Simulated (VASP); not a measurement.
# LiMgAlH6 (P1) in VASP: notebook

Runs on LiMgAlH6. Level: PBE. Tasks: single point.

Program: VASP 6.6.1. These are calculated values, not measurements. Logs are shortened: lines on timing, memory, paths and dates and some standing lists are left out, and cuts for length are marked.

## (1) The crystal as given

The typed cell holds 27 atoms: a = 8.081 Å, b = 8.081 Å, c = 4.417 Å, α = 90.00°, β = 90.00°, γ = 120.00°.

The cell comes from a database or a generator and needn't be the stable form of this composition.

## (2) Single point, PBE

INCAR

```
SYSTEM = LiMgAlH6
PREC = Accurate ; ENCUT = 520
EDIFF = 1E-6 ; ISMEAR = -1
SIGMA = 0.05 ; LREAL = Auto
LASPH = .TRUE. ; NELM = 60
ALGO = Normal ; ISIF = 2
LWAVE = .FALSE. ; LCHARG = .FALSE.
GGA = PE ; NBANDS = 40
```

KPOINTS

```
regular mesh
0
G
  1 1 2
  0 0 0
```

POSCAR

```
LiMgAlH6
1.0
    8.0805030000      0.0000000000      0.0000000000
   -4.0402520000      6.9979210000      0.0000000000
    0.0000000000      0.0000000000      4.4174980000
Li Mg Al H
3 3 3 18
Direct
    0.2821960939      0.2913150920      0.5259085573
    0.0105527176      0.7146265298      0.5593890478
    0.6407901282     -0.0222494652      0.4552803419
    0.5994215201      0.6304872547      0.0074929293
   -0.0436109633      0.3375288175     -0.0120430162
    0.3652597422     -0.0097314617      0.0223882388
   -0.0298944353     -0.0297659834      0.0278890902
    0.2838510457      0.6347027924      0.5092928169
    0.6470037887      0.3333990195      0.4985174866
    0.1846559369      0.0789091503      0.7521225816
    0.8422265999      0.7625550503      0.7813246322
    0.8594659800      0.0714355021      0.7870518561
    0.0215941807      0.8102692214      0.2433277842
    0.7615571605      0.8720161316      0.2822864889
    0.0244514346      0.1605048128      0.2916356725
    0.8482130215      0.4371726974      0.6550993345
    0.6322795747      0.1384411170      0.7516924739
    0.5139759324      0.3715817884      0.7865311993
    0.3612304110      0.5018061793      0.2892587614
    0.1132837990      0.5768427509      0.2090776272
    0.4663857805      0.8326044264      0.2306735623
    0.4711088746      0.6793874924      0.6995588906
    0.1850696404      0.4174382649      0.7243919522
    0.2474928473      0.7748444145      0.7406228594
    0.7172580365      0.2038748365      0.2415168043
    0.3744945060      0.1814253119      0.2987664058
    0.6983333873      0.5198401068      0.3051727471
```

Potentials or basis: VASP PAW PBE potentials, release 64 (Li_sv, Mg, Al, H).

Run with:

```sh
$ cat potpaw_PBE.64/Li_sv/POTCAR potpaw_PBE.64/Mg/POTCAR potpaw_PBE.64/Al/POTCAR potpaw_PBE.64/H/POTCAR > POTCAR
$ mpirun -np 1 vasp_std > vasp.out
```

OUTCAR:

```text
SYSTEM = LiMgAlH6
   PREC = Accurate
   ENCUT = 520
   EDIFF = 1E-6
   ISMEAR = -1
   LREAL = Auto
   LASPH = .TRUE.
   NELM = 60
   ISIF = 2
   GGA = PE

 ion  position               nearest neighbor table
   1  0.282  0.291  0.526-  26 1.74   8 2.77   9 2.80
   2  0.011  0.715  0.559-  13 1.58   8 2.60
   3  0.641  0.978  0.455-  21 1.64   8 2.84   9 2.86   6 2.97
   4  0.599  0.630  0.007-  22 1.87  27 1.97  11 1.97  19 2.08  18 2.09  14 2.11   7 2.88   8 3.38
                             8 3.39   9 3.40   9 3.45
   5  0.956  0.338  0.988-  20 1.96  23 2.00  25 2.02  16 2.07  12 2.08  15 2.22   7 3.03   9 3.29
                             8 3.30   9 3.35   8 3.42
   6  0.365  0.990  0.022-  26 1.94  24 1.96  21 2.04  17 2.22  10 2.26   3 2.97   7 3.12   9 3.31
                             8 3.38   9 3.45   8 3.45
   7  0.970  0.970  0.028-  15 1.80  13 1.81  12 1.83  11 1.83  14 1.84  10 1.93   4 2.88   5 3.03
                             6 3.12
   8  0.284  0.635  0.509-  22 1.61  24 1.66  19 1.78  23 1.79  20 1.80  21 1.97   2 2.60   1 2.77
                             3 2.84   5 3.30   6 3.38   4 3.38   4 3.39   5 3.42   6 3.45
   9  0.647  0.333  0.499-  16 1.57  27 1.60  18 1.79  25 1.82  17 1.89  26 2.11   1 2.80   3 2.86
                             5 3.29   6 3.31   5 3.35   4 3.40   4 3.45   6 3.45
  10  0.185  0.079  0.752-   7 1.93   6 2.26
  11  0.842  0.763  0.781-   7 1.83   4 1.97
  12  0.859  0.071  0.787-   7 1.83   5 2.08
  13  0.022  0.810  0.243-   2 1.58   7 1.81
  14  0.762  0.872  0.282-   7 1.84   4 2.11
  15  0.024  0.161  0.292-   7 1.80   5 2.22
  16  0.848  0.437  0.655-   9 1.57   5 2.07
  17  0.632  0.138  0.752-   9 1.89   6 2.22
  18  0.514  0.372  0.787-   9 1.79   4 2.09
  19  0.361  0.502  0.289-   8 1.78   4 2.08
  20  0.113  0.577  0.209-   8 1.80   5 1.96
  21  0.466  0.833  0.231-   3 1.64   8 1.97   6 2.04
  22  0.471  0.679  0.700-   8 1.61   4 1.87
  23  0.185  0.417  0.724-   8 1.79   5 2.00
  24  0.247  0.775  0.741-   8 1.66   6 1.96
  25  0.717  0.204  0.242-   9 1.82   5 2.02
  26  0.374  0.181  0.299-   1 1.74   6 1.94   9 2.11
  27  0.698  0.520  0.305-   9 1.60   4 1.97

  LATTYP: Found a hexagonal cell.
 ALAT       =     8.0805030000
 C/A-ratio  =     0.5466860169

  Lattice vectors:

 A1 = (   8.0805030000,   0.0000000000,   0.0000000000)
 A2 = (  -4.0402520000,   6.9979210000,   0.0000000000)
 A3 = (   0.0000000000,   0.0000000000,   4.4174980000)

Analysis of symmetry for initial positions (statically):
=====================================================================
 Subroutine PRICEL returns:
 Original cell was already a primitive cell.

 Routine SETGRP: Setting up the symmetry group for a
 hexagonal supercell.

 Subroutine GETGRP returns: Found  1 space group operations
 (whereof  1 operations were pure point group operations)
 out of a pool of 24 trial point group operations.
[... 159 lines left out ...]
   IALGO  =     38    algorithm
   IMIX   =      4    mixing-type and parameters
     AMIX     =   0.40;   BMIX     =  1.00
     AMIX_MAG =   1.60;   BMIX_MAG =  1.00
  volume/ion in A,a.u.               =       9.25        62.43
  Fermi-wavevector in a.u.,A,eV,Ry     =   0.903573  1.707506 11.108402  0.816444
  Thomas-Fermi vector in A             =   2.026915
   LORBIT       =      0    0 simple, 1 ext, 2 COOP (PROOUT), +10 PAW based schemes
   GGA     = PE    functional components
   LHFCALC =     F    Hartree Fock is set to
   AEXX    =    0.0000 exact exchange contribution
   IVDW    =     0    specifies the selected vdW correction
   LEPSILON=     F    determine dielectric tensor
   LRPA    =     F    only Hartree local field effects (RPA)
 non-spin polarized calculation
  energy-cutoff  :      520.00
  volume of cell :      249.80
 maximum number of plane-waves:      6748
   NGX = 31   NGY = 31   NGZ = 17

 number of electron      42.0000000 magnetization

 Free energy of the ion-electron system (eV)
  ---------------------------------------------------
  ext. energy  EPLUGINS =         0.00000000
  ---------------------------------------------------
  free energy    TOTEN  =       -83.72131791 eV

  energy without entropy =      -83.72131791  energy(sigma->0) =      -83.72131791

 E-fermi :   2.0254     XC(G=0):  -8.4794

 val. band max:        0.9633143172   @ k =   0.0000   0.0000   0.0000
 cond. band min:       3.0850324753   @ k =   0.0000   0.0000   0.0000
 fundamental gap:      2.1217181581
 Fermi energy:         2.0254076894

 k-point     1 :       0.0000    0.0000    0.0000
  band No.  band energies     occupation
      1     -44.1121      2.00000
      2     -43.6123      2.00000
      3     -43.3602      2.00000
      4      -7.3333      2.00000
      5      -6.1048      2.00000
      6      -5.3578      2.00000
[... 25 lines left out ...]
     32       6.7378      0.00000
     33       6.9870      0.00000

 k-point     2 :       0.0000    0.0000    0.5000
  band No.  band energies     occupation
      1     -44.1121      2.00000
      2     -43.6123      2.00000
      3     -43.3602      2.00000
      4      -6.1610      2.00000
      5      -5.5191      2.00000
      6      -5.2944      2.00000
[... 25 lines left out ...]
     32       7.0881      0.00000
     33       7.2832      0.00000
 [bands above 33 left out]

------------------------ aborting loop because EDIFF is reached ----------------------------------------

  FORCE on cell =-STRESS in cart. coord.  units (eV):
  Direction    XX          YY          ZZ          XY          YZ          ZX
  --------------------------------------------------------------------------------------
  -------------------------------------------------------------------------------------
  Total       -2.3337875     -5.0087153     -1.3008115      0.8703494      0.7689654      1.5878980
  in kB      -14.9688385    -32.1257398     -8.3433633      5.5823929      4.9321193     10.1847270
  external PRESSURE =     -18.4793139 kB  Pullay stress =       0.0000000 kB

 VOLUME and BASIS-vectors are now :
 -----------------------------------------------------------------------------
  energy-cutoff  :      520.00
  volume of cell :      249.80
      direct lattice vectors                 reciprocal lattice vectors
     8.080503000  0.000000000  0.000000000     0.123754672  0.071449801  0.000000000
    -4.040252000  6.997921000  0.000000000     0.000000000  0.142899584  0.000000000
     0.000000000  0.000000000  4.417498000     0.000000000  0.000000000  0.226372485

 POSITION                                       TOTAL-FORCE (eV/Angst)
 -----------------------------------------------------------------------------------
      1.10330      2.03860      2.32320        -0.299218     -0.174051     -0.060443
     -2.80200      5.00090      2.47110        -0.596101     -0.261247      0.498838
      1.22755      6.84222      2.01120         0.782984      0.398572      0.662126
      2.29630      4.41210      0.03310        -0.007022     -0.162532      0.464356
      6.36440      2.36200      4.36430         0.333102     -0.824788     -0.108598
     -1.04945      6.92982      0.09890        -0.094027      0.566880     -0.176848
[... 19 lines left out ...]
      2.29310      1.26960      1.31980         1.234130      0.015008      0.044639
      3.54260      3.63780      1.34810         0.003304      0.440564     -0.575575
 -----------------------------------------------------------------------------------
    total drift:                                0.007774     -0.003631      0.001573

  FREE ENERGIE OF THE ION-ELECTRON SYSTEM (eV)
  ---------------------------------------------------
  free  energy   TOTEN  =       -83.7213179142 eV

  energy  without entropy=      -83.7213179128  energy(sigma->0) =      -83.72131791
```

stdout:

```text
POSCAR found type information on POSCAR LiMgAlH
 POSCAR found :  4 types and      27 ions
 scaLAPACK will be used
 LDA part: xc-table for (Slater+PW92), standard interpolation
 POSCAR, INCAR and KPOINTS ok, starting setup
 FFT: planning ... GRIDC
 FFT: planning ... GRID_SOFT
 FFT: planning ... GRID
 WAVECAR not read
 entering main loop
```

Wall time 40 s (1 thread of Intel Xeon Platinum 8559C (Emerald Rapids), shared host); peak memory 0.33 GiB.

Results:

```yaml
Free_energy: -83.7213 eV
Largest_force: 2.322 eV/Å
Band_gap_on_the_k_mesh: 2.12 eV, direct
```

Forces on the atoms (eV/Å):
```
Li  -0.299 -0.174 -0.060
Li  -0.596 -0.261  0.499
Li   0.783  0.399  0.662
Mg  -0.007 -0.163  0.464
Mg   0.333 -0.825 -0.109
Mg  -0.094  0.567 -0.177
Al  -0.756  0.152  0.101
Al   1.326 -1.287 -1.406
Al  -1.007 -1.810  0.223
H   -0.115 -0.928  1.159
H    0.095  0.155  0.409
H    0.349  0.208  0.476
H    0.128  1.390 -1.214
H    0.287 -0.560 -0.919
H    0.503  0.154 -0.725
H    1.313  0.750  0.977
H   -1.277 -0.397 -0.312
H    0.148  0.285 -0.376
H    0.108  0.260 -0.345
H   -0.046 -0.009  0.834
H   -1.363 -0.172 -0.007
H    0.643  0.870  0.443
H   -0.807  0.433  0.087
H   -0.686 -0.042 -0.221
H   -0.199  0.551  0.068
H    1.234  0.015  0.045
H    0.003  0.441 -0.576
```

Caveat: the k mesh is coarse (spacing up to 0.90 Å⁻¹), so the values aren't converged; the cutoff is under 1.25 times the usual one of these potentials, so pressure, stress and relaxed cells hold a basis-set (Pulay) error; forces of over 1 eV/Å show positions far from the minimum, so gaps and moduli don't describe the material at rest. Expect the measured gap to be larger: semilocal functionals such as PBE lack the derivative discontinuity.

## (3) Single point, PBE

INCAR

```
PREC = Accurate ; ENCUT = 520
EDIFF = 1E-7 ; ISMEAR = -1
SIGMA = 0.05 ; LREAL = Auto
LASPH = True ; NELM = 100
ALGO = Normal ; ISIF = 2
LWAVE = False ; LCHARG = True
GGA = PE ; LELF = True
LVHAR = True ; NBANDS = 40
```

KPOINTS

```
regular mesh
0
Gamma
  1 1 2
```

POSCAR

```
LiMgAlH6
1.0
    8.0805030000      0.0000000000      0.0000000000
   -4.0402520000      6.9979210000      0.0000000000
    0.0000000000      0.0000000000      4.4174980000
Li Mg Al H
3 3 3 18
Direct
    0.2542814049      0.2683797088      0.4702435632
   -0.0302871767      0.6634398988      0.5024790051
    0.7213725425     -0.0028579917      0.5470291101
    0.5831893294      0.6192839273     -0.0180645243
   -0.0257178212      0.3520045453      0.0536050045
    0.3147341390     -0.0390544563     -0.0265987670
   -0.0239315619     -0.0032866904      0.0468364672
    0.3201624472      0.6536655672      0.4951898111
    0.6356324707      0.3123642007      0.4967517812
    0.2201118055      0.1230651218      0.9236676508
    0.8534077630      0.7958077835      0.7510359937
    0.9288202554      0.1428710041      0.8414944387
    0.0713003209      0.8490664585      0.2690889730
    0.7599378952      0.8579119427      0.2183588991
    0.0743024193      0.2151353238      0.2402717556
    0.8515978775      0.4170381460      0.7161746310
    0.5382248262      0.1030448900      0.7649579015
    0.5465445923      0.4339717468      0.7456483285
    0.4124412014      0.5433899582      0.3082966874
    0.1248725775      0.5809868388      0.2653311897
    0.4507465798      0.8353338084      0.2285230237
    0.4950926786      0.7376762327      0.7510812682
    0.2186572055      0.4523629232      0.7535260910
    0.2307750166      0.8044246284      0.6244937745
    0.7625381448      0.2300826203      0.3374081890
    0.3541333278      0.1397129233      0.3315451416
    0.6985267705      0.4803283718      0.2747482851
```

Potentials or basis: VASP PAW PBE potentials, release 64 (Li_sv, Mg, Al, H).

Run with:

```sh
$ cat potpaw_PBE.64/Li_sv/POTCAR potpaw_PBE.64/Mg/POTCAR potpaw_PBE.64/Al/POTCAR potpaw_PBE.64/H/POTCAR > POTCAR
$ mpirun -np 1 vasp_std > vasp.out
```

Wall time 47 s (1 thread of Intel Xeon Platinum 8559C (Emerald Rapids), shared host); peak memory 0.33 GiB.

Results (log left out):

```yaml
Free_energy: -84.0959 eV
Largest_force: 2.890 eV/Å
Band_gap_on_the_k_mesh: 2.66 eV, direct
```

Forces in eV/Å, atoms in the order of the input:
```
Li   0.235  0.415  0.840
Li  -0.122 -0.018  0.312
Li  -0.252 -0.155  0.015
Mg   0.526  0.465  0.619
Mg  -0.211  0.595 -0.468
Mg   0.247 -0.166  0.857
Al   1.100 -1.050 -0.411
Al  -0.507  0.410  0.128
Al  -1.108 -1.646  2.102
H   -0.910 -0.306 -0.799
H    0.166  0.360  0.477
H   -0.529 -0.789 -0.905
H   -0.550  0.947 -1.100
H   -0.047  0.518  0.221
H   -0.100 -0.607  0.610
H   -0.090  0.340  0.328
H    0.500  0.729 -0.514
H    0.289 -1.028 -0.706
H    0.352 -0.666 -0.216
H   -0.315 -0.410 -0.100
H   -0.541  0.288  0.159
H    0.097  0.815 -0.315
H   -0.414  0.128 -0.241
H    0.192 -0.575  0.500
H    0.457 -0.667 -0.640
H    1.477  0.770  0.267
H    0.057  1.304 -1.020
```

Levels at points of the mesh, in eV from the valence-band top:
| k point | band 19 | band 20 | band 21 | band 22 | band 23 | band 24 |
| --- | --- | --- | --- | --- | --- | --- |
| (0.00, 0.00, 0.00) | -0.45 | -0.21 | 0.00 | 2.66 | 4.01 | 4.68 |
| (0.00, 0.00, 0.50) | -0.75 | -0.63 | -0.48 | 4.04 | 4.52 | 4.77 |

Caveat: the k mesh is coarse (spacing up to 0.90 Å⁻¹), so the values aren't converged; the cutoff is under 1.25 times the usual one of these potentials, so pressure, stress and relaxed cells hold a basis-set (Pulay) error; forces of over 1 eV/Å show positions far from the minimum, so gaps and moduli don't describe the material at rest. Expect the measured gap to be larger: semilocal functionals such as PBE lack the derivative discontinuity.

## (4) Single point, PBE

INCAR

```
ALGO = Normal
EDIFF = 1E-6
ENCUT = 520
GGA = PE
ISIF = 2
ISMEAR = -1
LASPH = True
LCHARG = False
LREAL = Auto
LWAVE = False
NBANDS = 40
NELM = 100
PREC = Accurate
SIGMA = 0.05
```

KPOINTS

```
k-points
0
Gamma
  1 1 2
```

POSCAR

```
LiMgAlH6
1.0
    8.0805030000      0.0000000000      0.0000000000
   -4.0402520000      6.9979210000      0.0000000000
    0.0000000000      0.0000000000      4.4174980000
Li Mg Al H
3 3 3 18
Direct
    0.2926081669      0.2900861556      0.6195588544
   -0.0217099705      0.7587825013      0.5246635086
    0.6810395431     -0.0296659536      0.4742277189
    0.6415712747      0.5992494056      0.0296321583
   -0.0019247967      0.3655085560     -0.0038709695
    0.3093881254     -0.0128180927     -0.0010186762
   -0.0457628520     -0.0251931967     -0.0285682076
    0.2814868960      0.6566807485      0.4766046300
    0.6343476550      0.3003892156      0.5538429219
    0.1599495249      0.0500148544      0.7360954097
    0.8853027143      0.7547527330      0.7968537847
    0.9084565159      0.1199642008      0.7742391734
    0.0611723447      0.9067264406      0.2305377388
    0.7449412998      0.8452939094      0.2145105668
    0.0505822959      0.1748233511      0.2609395635
    0.8727181406      0.4816287580      0.7392193500
    0.5681484874      0.0612896316      0.8108662415
    0.4770037826      0.3382290254      0.7318622442
    0.4197453687      0.5132238561      0.3601359865
    0.0957915471      0.5729701721      0.2573855155
    0.4170912471      0.8475231429      0.2314205915
    0.4768951025      0.7558816397      0.6940806764
    0.1638049331      0.4191387699      0.6937637550
    0.1909741522      0.7724437015      0.6946692449
    0.7667189002      0.2306970885      0.3532995374
    0.4114668994      0.1472580213      0.3546124978
    0.6783725024      0.4806856208      0.3393776296
```

Run with:

```sh
$ cat potpaw_PBE.64/Li_sv/POTCAR potpaw_PBE.64/Mg/POTCAR potpaw_PBE.64/Al/POTCAR potpaw_PBE.64/H/POTCAR > POTCAR
$ mpirun -np 1 vasp_std > vasp.out
```

Run time: 37 s. Hardware: 1 thread of Intel Xeon Platinum 8559C (Emerald Rapids), shared host; peak memory 0.33 GiB.

Results (log left out):

| Property | Result |
| --- | --- |
| Free energy | -82.9868 eV |
| Largest force | 2.602 eV/Å |
| Band gap on the k mesh | 2.65 eV, direct |

Forces on the atoms (eV/Å):
```
Li  -1.761 -0.243 -1.460
Li   1.256 -0.559 -1.417
Li  -0.553  0.208  0.268
Mg  -1.096 -0.390 -0.084
Mg  -0.389 -0.637  0.542
Mg   1.123 -0.228  0.301
Al   0.098  0.925  1.376
Al   1.712  0.091  0.411
Al   1.090 -1.436 -0.106
H   -0.190 -0.025  0.496
H   -1.759  0.206  1.628
H   -0.562 -0.689 -0.418
H    0.648 -0.217 -0.418
H    0.305  0.091 -0.476
H   -0.154  0.034 -0.845
H   -0.603 -0.905  0.328
H   -0.711  1.092 -0.356
H    1.537  1.223  1.707
H   -0.613  0.367 -0.903
H   -0.344 -0.352 -0.285
H   -0.331 -0.261  0.072
H    0.532 -0.158  0.423
H    0.178  0.768 -0.129
H    0.003 -0.121  0.079
H    0.026 -0.010 -0.295
H    0.054  0.499 -0.053
H    0.504  0.728 -0.386
```

Levels at points of the mesh, in eV from the valence-band top:
| k point | band 18 | band 19 | band 20 | band 21 | band 22 | band 23 | band 24 | band 25 |
| --- | --- | --- | --- | --- | --- | --- | --- | --- |
| (0.00, 0.00, 0.00) | -0.63 | -0.19 | -0.13 | 0.00 | 2.65 | 3.70 | 4.29 | 4.55 |
| (0.00, 0.00, 0.50) | -1.27 | -0.96 | -0.39 | -0.29 | 3.67 | 4.01 | 4.34 | 4.58 |

Caveat: the k mesh is coarse (spacing up to 0.90 Å⁻¹), so the values aren't converged; the cutoff is under 1.25 times the usual one of these potentials, so pressure, stress and relaxed cells hold a basis-set (Pulay) error; forces of over 1 eV/Å show positions far from the minimum, so gaps and moduli don't describe the material at rest. PBE gaps usually lie below the measured ones, often by a third to a half.
